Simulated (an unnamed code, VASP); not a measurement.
# Cross-check of NiS2 between VASP and the unnamed code, part 2 of 2

Aim: how closely do two programs agree when they are given the same cell, functional and k mesh? The cell is taken from a series of VASP runs on this material, whose earlier steps may have relaxed, scaled or displaced it; both programs get it as it stands. Other levels of theory on this material are compared in a session of their own.

VASP 6.6.1 and the unnamed code.

So far. Step 2 (VASP: band structure, PBEsol, spin-orbit coupling): The run ends at a pressure of -0.45 GPa, with forces up to 0.0073 eV/Å.

**3. The unnamed code: band structure, PBEsol, spin-orbit coupling**

Level of this step: the unnamed code beside VASP: Kohn-Sham DFT, plane waves, PBEsol, spin-orbit coupling (unnamed code).

The unnamed code runs on its fully relativistic PAW (standard-fr) files.

The same cell, functional, mesh and smearing now go to the unnamed code, which takes its cutoff from its data sets.

File input.yaml:

```yaml
crystal:
  lattice:
    - [1.656735799, 0.95651686, 6.14582]
    - [-1.656735799, 0.95651686, 6.14582]
    - [0.0, -1.913033719, 6.14582]
  atoms:
    - { symbol: Ni, position: [0.0, 0.0, 0.0] }
    - { symbol: S, position: [0.6043289796, 0.6043289796, 0.6043289796] }
    - { symbol: S, position: [0.3956710204, 0.3956710204, 0.3956710204] }
hamiltonian:
  xc: pbesol
  pseudopotentials: { kind: paw_fr }
magnetization:
  noncollinear: true
  spin_orbit: true
kpoints:
  mp_grid: { grid: [10, 10, 10] }
  band_path:
    path:
      - [0.0, 0.0, 0.0]
      - [0.13333, 0.0, 0.0]
      - [0.3, 0.0, 0.0]
      - [0.46667, 0.0, 0.0]
      - [0.5, 0.03656, -0.03656]
      - [0.5, 0.0975, -0.0975]
      - [0.5, 0.15844, -0.15844]
      - [0.77489, 0.5, 0.22511]
      - [0.66917, 0.5, 0.33083]
      - [0.56344, 0.5, 0.43656]
      - [0.46667, 0.46667, 0.46667]
      - [0.3, 0.3, 0.3]
      - [0.13333, 0.13333, 0.13333]
      - [0.0, 0.0, 0.0]
      - [0.1138, 0.0, -0.1138]
      - [0.20484, 0.0, -0.20484]
      - [0.25037, 0.0, -0.25037]
      - [0.31865, 0.0, -0.31865]
      - [0.62687, 0.37313, 0.0]
      - [0.57401, 0.42599, 0.0]
      - [0.52115, 0.47885, 0.0]
      - [0.52115, 0.52115, 0.02438]
      - [0.57401, 0.57401, 0.08531]
      - [0.62687, 0.62687, 0.14625]
      - [0.64802, 0.64802, 0.20396]
      - [0.59516, 0.59516, 0.30969]
      - [0.54229, 0.54229, 0.41542]
      - [0.5, 0.0, 0.0]
      - [0.60573, 0.1138, 0.1138]
      - [0.71146, 0.22761, 0.22761]
      - [0.81718, 0.34141, 0.34141]
    npoints: 1
scf:
  occupations: { method: gaussian, width: 0.02 }
  n_extra_bands: 14
output:
  forces: true
  stress: true
  eigenvalues: true
```

The run is started by

```
dft run input.yaml --threads 2 --pin off --max-ram 4608MiB --backend cpu --events-out ev --progress --plain --runs-dir out
```

Numbers of over 12 decimals in the logs are rounded to 6 here.

Log:

```text
basis.fft_grid_basis auto: the FFT boxes are laid along the combinations [[1, 0, -1], [0, 1, -1], [0, 0, 1]] of the cell's own vectors, 3.313, 3.313 and 6.437 Å long. The dense box has 24×24×45 points. Along the cell's own vectors, as sized, it would have 45×45×45, 3.52 times as many. Of the 12 symmetry operations that the crystal satisfies within crystal.symmetry.tolerance (time reversal apart; of a slab, those that [...]
scf.n_extra_bands = 14 over 30 filled bands (N_el = 30.0): the run solves 44 bands
Engine: dft, aarch64-unknown-linux-gnu
Pseudopotentials: kind: paw_fr
Pseudopotential: Ni, paw_fr, valence charge 18, recommended cutoff 420 eV (normal), Ni.paw#standard-fr
Pseudopotential: S, paw_fr, valence charge 6, recommended cutoff 420 eV (normal), S.paw#standard-fr
Functional definition: PBEsol
  exchange = pbesol_x
  correlation = pbesol_c
non-collinear run that drives no moment, with spin-orbit: no starting moment large enough to seed its density (crystal.atoms[].spin), no starting occupations that ask for one, no magnetisation constraint and no magnetic field, so the semilocal B_xc is pinned to zero
Crystal: 3 atoms, lattice volume = 58.436 Å³
Basis set: ecut = 420 eV, 1179 PW (Γ), FFT grids on a1−a3, a2−a3, a3, exchange–correlation on 48×48×90 points (8 copies of the dense FFT grid, shifted against one another)
Bands: 44, of which v1, the nominal top of the filled ones, is band 30 counted from 1 (29 counted from 0)
Symmetry: 12 space group operations + 12 with time reversal
Magnetic group: BNS 166.98 (UNI 1328), of the structure as read, at distance tolerance 3.9e-5 Å
k-points: 116 of 1000
Projection manifold: j_resolved (fully-relativistic pseudo-atomic orbitals)
Non-local potential: Ni, projectors of the file, l = 0: 3, l = 1: 4, l = 2: 6, l = 3: 2
Non-local potential: S, projectors of the file, l = 0: 2, l = 1: 4, l = 2: 4
PAW form: soft (Blöchl's): semilocal exchange-correlation on the pseudo side does not see the compensation charge
PAW frozen core: Ni, regenerated for the run's functional, and the local potential with it (the file was generated under x = pbe(κ = 0.804, μ = 0.219515), c = pbe(β = 0.066725))
PAW frozen core: S, regenerated for the run's functional, and the local potential with it (the file was generated under x = pbe(κ = 0.804, μ = 0.219515), c = pbe(β = 0.066725))
PAW one-centre angular grid: Ni, 590 points (default); XC on 64 Gauss nodes
PAW one-centre angular grid: S, 110 points (default); XC on 64 Gauss nodes
Initial density: superposition of atomic densities (chi_scale 0.1, normalization cell, long waves kept (reshape's long-wave potential 0.13 eV rms))
Initial wavefunctions: pseudopotential atomic-orbital guess
Functional: x = pbesol(κ = 0.804, μ = 0.123457), c = pbesol(β = 0.046)
SCF iter   1: F=—  HF=-7579.598873 eV  |F-HF|=—  |Δ(HF+E_count)|=         —  Δρ=2.04e-1  dr2=2.67e1  dr2_m=0.00e0 (ungated)  ethr=3.10e-3  |M|=0.00e0 ∫|m|=0.00e0 μB  |m|>n=0.0e0 m-floor=0.0e0 τ_xc=0.0e0  β_m=0.30  ⟨swp⟩=8.3  Hψ=14014  notcnv=0  defer=102
preconditioner: auto → none  [metal: Δε(μ)=0.015 eV  Ē_g=12.356 eV  σ=0.020 eV  W_gap=0.39  n_scr=16 (ndim 8)  ℏωp=22.8 eV  f_vac=0.154  D(μ)=3.07/eV (n_scr^D=30)  sad-step TF]
SCF iter   2: F=—  HF=-7577.042857 eV  |F-HF|=—  |Δ(HF+E_count)|=    2.56e0  Δρ=1.16e-1  dr2=3.52e0  dr2_m=0.00e0 (ungated)  ethr=3.10e-3  |M|=0.00e0 ∫|m|=0.00e0 μB  |m|>n=0.0e0 m-floor=0.0e0 τ_xc=0.0e0  β_m=0.26  ⟨swp⟩=3.3  Hψ=5787  notcnv=0  defer=1108
SCF iter   3: F=—  HF=-7576.116505 eV  |F-HF|=—  |Δ(HF+E_count)|=   9.26e-1  Δρ=4.64e-2  dr2=4.24e-1  dr2_m=0.00e0 (ungated)  ethr=3.10e-3  |M|=0.00e0 ∫|m|=0.00e0 μB  |m|>n=0.0e0 m-floor=0.0e0 τ_xc=0.0e0  β_m=0.35  ⟨swp⟩=2.6  Hψ=4957  notcnv=0  defer=1160
SCF iter   4: F=—  HF=-7575.952071 eV  |F-HF|=—  |Δ(HF+E_count)|=   1.64e-1  Δρ=2.00e-2  dr2=6.91e-2  dr2_m=0.00e0 (ungated)  ethr=1.41e-3  |M|=0.00e0 ∫|m|=0.00e0 μB  |m|>n=0.0e0 m-floor=0.0e0 τ_xc=0.0e0  β_m=0.48  ⟨swp⟩=2.0  Hψ=3469  notcnv=0  defer=1160
SCF iter   5: F=—  HF=-7575.946964 eV  |F-HF|=—  |Δ(HF+E_count)|=   5.11e-3  Δρ=5.72e-3  dr2=1.02e-2  dr2_m=0.00e0 (ungated)  ethr=2.30e-4  |M|=0.00e0 ∫|m|=0.00e0 μB  |m|>n=0.0e0 m-floor=0.0e0 τ_xc=0.0e0  β_m=0.61  ⟨swp⟩=2.2  Hψ=3221  notcnv=0  defer=1160
SCF iter   6: F=—  HF=-7575.946480 eV  |F-HF|=—  |Δ(HF+E_count)|=   4.84e-4  Δρ=4.23e-4  dr2=8.85e-5  dr2_m=0.00e0 (ungated)  ethr=3.39e-5  |M|=0.00e0 ∫|m|=0.00e0 μB  |m|>n=0.0e0 m-floor=0.0e0 τ_xc=0.0e0  β_m=0.62  ⟨swp⟩=2.0  Hψ=2204  notcnv=0  defer=1160
SCF iter   7: F=—  HF=-7575.946467 eV  |F-HF|=—  |Δ(HF+E_count)|=   1.31e-5  Δρ=3.20e-4  dr2=4.52e-5  dr2_m=0.00e0 (ungated)  ethr=2.95e-7  |M|=0.00e0 ∫|m|=0.00e0 μB  |m|>n=0.0e0 m-floor=0.0e0 τ_xc=0.0e0  β_m=0.68  ⟨swp⟩=2.1  Hψ=3707  notcnv=0  defer=1160
SCF iter   8: F=—  HF=-7575.946467 eV  |F-HF|=—  |Δ(HF+E_count)|=   4.49e-7  Δρ=1.64e-4  dr2=1.19e-5  dr2_m=0.00e0 (ungated)  ethr=1.51e-7  |M|=0.00e0 ∫|m|=0.00e0 μB  |m|>n=0.0e0 m-floor=0.0e0 τ_xc=0.0e0  β_m=0.71  ⟨swp⟩=1.0  Hψ=1972  notcnv=0  defer=1160
SCF iter   9: F=-7575.946466 eV  HF=-7575.946466 eV  |F-HF|=2.66e-9  |Δ(HF+E_count)|=   5.90e-7  Δρ=9.23e-6  dr2=2.27e-8  dr2_m=0.00e0 (ungated)  ethr=3.33e-10  |M|=0.00e0 ∫|m|=0.00e0 μB  |m|>n=0.0e0 m-floor=0.0e0 τ_xc=0.0e0  ⟨swp⟩=11.9  Hψ=15987  notcnv=0
SCF 1 converged in 9 iterations: F = -7575.946466 eV  dr2 = 2.27e-8
  greatest PAW one-centre occupation: 1.000 electrons in one spin orbital (limit 2), on the Ni atom at site 0 (counted from 0), in its partial waves of l = 1
NSCF: frozen V_eff on 31 k-points
SCF converged after 9 iterations
Magnetization: |M| = 0.0000 μB,  M = (+0.0000, +0.0000, +0.0000) μB
Absolute magnetization: 0.0000 μB (∫|m|)
  site 0: m = (+0.0000, +0.0000, +0.0000) μB, |m| = 0.0000 μB  (R = 0.92 Å)
  site 1: m = (+0.0000, +0.0000, +0.0000) μB, |m| = 0.0000 μB  (R = 0.92 Å)
  site 2: m = (+0.0000, +0.0000, +0.0000) μB, |m| = 0.0000 μB  (R = 0.92 Å)
Free energy (F): -7575.946466 eV
Harris-Foulkes:  -7575.946466 eV  (|F-HF|=2.66e-9)
Internal energy: -7575.946466 eV  (E = F + TS)
E sigma→0 (E₀):  -7575.946466 eV
Fermi energy:    6.818136 eV
--- Per-component energies (eV) ---
  E_band       = -506.853270
  E_kinetic    = 495.089217
  E_local      = -6862.408607  (includes V_loc(G=0)·N_el)
  E_nonlocal   = 688.424421
  E_hartree    = 2990.324727
  E_xc         = -276.815827
  E_vxc        = -284.202447  (∫ρ·V_xc dr)
  E_paw        = -2758.542312  (= ΣΔE_a)
  E_vpaw       = -524.392766  (= ΣTr[D̂ρ^β])
  E_aug_tail   = 0.000513  (compensation charges beyond the density's cutoff)
  E_ewald      = -1852.341104
  E_core_change = 0.322504  (= ΣΔE_core)
  E_smearing   = -0.000000  (= −TS)
  E_closure    = -0.000000  (closes the sum)
  Σ components = -7575.946466   (vs F -7575.946466, Δ=0.00e0)
--- Forces (eV/Å), atoms counted from 1 ---
  atom   1  Ni    -0.00000000     0.00000000    -0.00000000
  atom   2  S      0.00000000    -0.00000000    -0.02088422
  atom   3  S     -0.00000000     0.00000000     0.02088422
  max |Σ_I F_I| component: 2.31e-29 eV/Å
--- Stress (GPa, compression-positive) ---
       -0.359180      -0.000000      -0.000000
       -0.000000      -0.359180       0.000000
       -0.000000       0.000000      -0.095878
  P = ⅓ Tr σ = -0.2714 GPa (-2.714 kbar)
--- Band table (eV; the first three rows and the last of 116) ---
  k-point 0: bands = [... 26 lower, 6.4172, 6.4172, 6.4819, 6.4819, 8.4222, 8.4222, 8.4278, 8.4278, ... 10 higher]
  k-point 1: bands = [... 26 lower, 6.3134, 6.3134, 6.4905, 6.4905, 7.9030, 7.9030, 8.3380, 8.3380, ... 10 higher]
  k-point 2: bands = [... 26 lower, 5.9208, 5.9208, 6.5077, 6.5077, 7.2452, 7.2452, 8.2183, 8.2183, ... 10 higher]
  k-point 115: bands = [... 26 lower, 6.4303, 6.4303, 6.5200, 6.5200, 8.3784, 8.3784, 8.3841, 8.3841, ... 10 higher]
```

Wall time 65 s (2 threads of Arm Neoverse N1, shared host); peak memory 0.74 GiB.

Reading the cycles: dr2 is the Hartree energy of the density residual (eV), the measure of convergence; HF is the Harris–Foulkes estimate of the energy, which meets the free energy F at convergence.

**4. Side by side**

Known differences besides the potentials themselves: spin-orbit coupling enters by fully relativistic files in the unnamed code and inside the spheres in VASP; the data sets hold 30 valence electrons in the unnamed code (fully relativistic PAW (standard-fr) files) and 22 in VASP; the cutoff is 420 eV in the unnamed code and 400 eV in VASP; the unnamed code makes its cores anew for this functional, VASP keeps those of its PBE data sets. Total energies have different zeros and are not compared.

Compared:

| quantity | unnamed code | VASP | difference |
| --- | --- | --- | --- |
| pressure (GPa) | -0.27 | -0.45 | +0.18 |
| gap over the path points (eV) | 0.272 | 0.251 | +0.021 |

Levels at points of the path, from each program's valence-band top (eV; 8 filled, then empty):

```csv
k (reciprocal lattice),unnamed code,VASP
0.000 0.000 0.000,-1.70 -1.70 -0.39 -0.39 -0.25 -0.25 -0.19 -0.19 1.75 1.75 1.76 1.76 5.95 5.95,-1.73 -1.73 -0.38 -0.38 -0.24 -0.24 -0.17 -0.17 1.73 1.73 1.73 1.73 6.01 6.01
0.133 0.000 0.000,-1.92 -1.92 -0.92 -0.92 -0.46 -0.46 -0.08 -0.08 0.93 0.93 1.62 1.62 6.43 6.43,-1.94 -1.94 -0.93 -0.93 -0.45 -0.45 -0.08 -0.08 0.91 0.91 1.60 1.60 6.45 6.45
0.300 0.000 0.000,-2.35 -2.35 -1.72 -1.72 -1.34 -1.34 -1.02 -1.02 0.93 0.93 1.51 1.51 5.40 5.40,-2.37 -2.37 -1.74 -1.74 -1.34 -1.34 -1.03 -1.03 0.92 0.92 1.49 1.49 5.46 5.46
0.467 0.000 0.000,-2.44 -2.44 -2.33 -2.33 -2.28 -2.28 -1.95 -1.95 1.32 1.32 1.51 1.51 4.75 4.75,-2.45 -2.45 -2.34 -2.34 -2.29 -2.29 -1.97 -1.97 1.30 1.30 1.49 1.49 4.81 4.81
0.500 0.037 -0.037,-2.53 -2.53 -2.38 -2.38 -2.16 -2.16 -1.83 -1.83 1.28 1.28 1.31 1.31 4.97 4.97,-2.54 -2.54 -2.40 -2.40 -2.17 -2.17 -1.85 -1.85 1.25 1.25 1.29 1.29 5.03 5.03
0.500 0.098 -0.098,-2.80 -2.80 -2.46 -2.46 -1.92 -1.92 -1.55 -1.55 0.57 0.57 1.14 1.14 5.90 5.90,-2.81 -2.81 -2.48 -2.48 -1.94 -1.94 -1.58 -1.58 0.55 0.55 1.13 1.13 5.96 5.96
0.500 0.158 -0.158,-3.23 -3.23 -2.54 -2.54 -1.76 -1.76 -1.57 -1.57 0.52 0.52 0.82 0.82 6.53 6.53,-3.22 -3.22 -2.56 -2.56 -1.79 -1.79 -1.60 -1.60 0.50 0.50 0.80 0.80 6.59 6.59
0.775 0.500 0.225,-2.83 -2.83 -2.43 -2.43 -1.81 -1.81 -1.45 -1.45 0.53 0.53 0.93 0.93 6.76 6.76,-2.83 -2.83 -2.45 -2.45 -1.83 -1.83 -1.47 -1.47 0.51 0.51 0.91 0.91 6.80 6.80
0.669 0.500 0.331,-2.28 -2.28 -1.62 -1.62 -1.40 -1.40 -0.81 -0.81 0.74 0.74 0.83 0.83 6.39 6.39,-2.30 -2.30 -1.63 -1.63 -1.42 -1.42 -0.82 -0.82 0.72 0.72 0.81 0.81 6.41 6.41
0.563 0.500 0.437,-1.62 -1.62 -1.28 -1.28 -0.58 -0.58 -0.37 -0.37 1.17 1.17 1.56 1.56 6.10 6.10,-1.64 -1.64 -1.27 -1.27 -0.58 -0.58 -0.36 -0.36 1.15 1.15 1.54 1.54 6.18 6.18
```

At this near-relaxed geometry the largest component of a force difference is 14 meV/Å. Among the levels compared at these points, filled levels agree within 26 meV and empty ones within 78 meV.

**5. Results**

| Quantity | Value |
| --- | --- |
| difference in gap over the path points (band structure, PBEsol, spin-orbit coupling) | 0.021 eV |
| r.m.s. force difference (band structure, PBEsol, spin-orbit coupling) | 6.4 meV/Å |

The r.m.s. force difference is 6.4 meV/Å (band structure, PBEsol, spin-orbit coupling), within the 12 meV/Å picked in this series as the mark of a large difference. 8 further runs of this series are not shown here. Such differences can come from data sets, numerical settings and the points named under the comparisons, not from the functional's error against experiment.

[Lines on the potential files, build, host, timing and source positions are cut from VASP's logs without a mark.]

[Logs are printed without paths, hosts, clocks, repeated set-up lines and the standing remarks that a program may print on its own settings, such as how far it seeks lower states.]

[Hosts, paths, dates, database ids (printed as entryN), source tags and the programs' standing remarks are cut or masked in the printed files.]
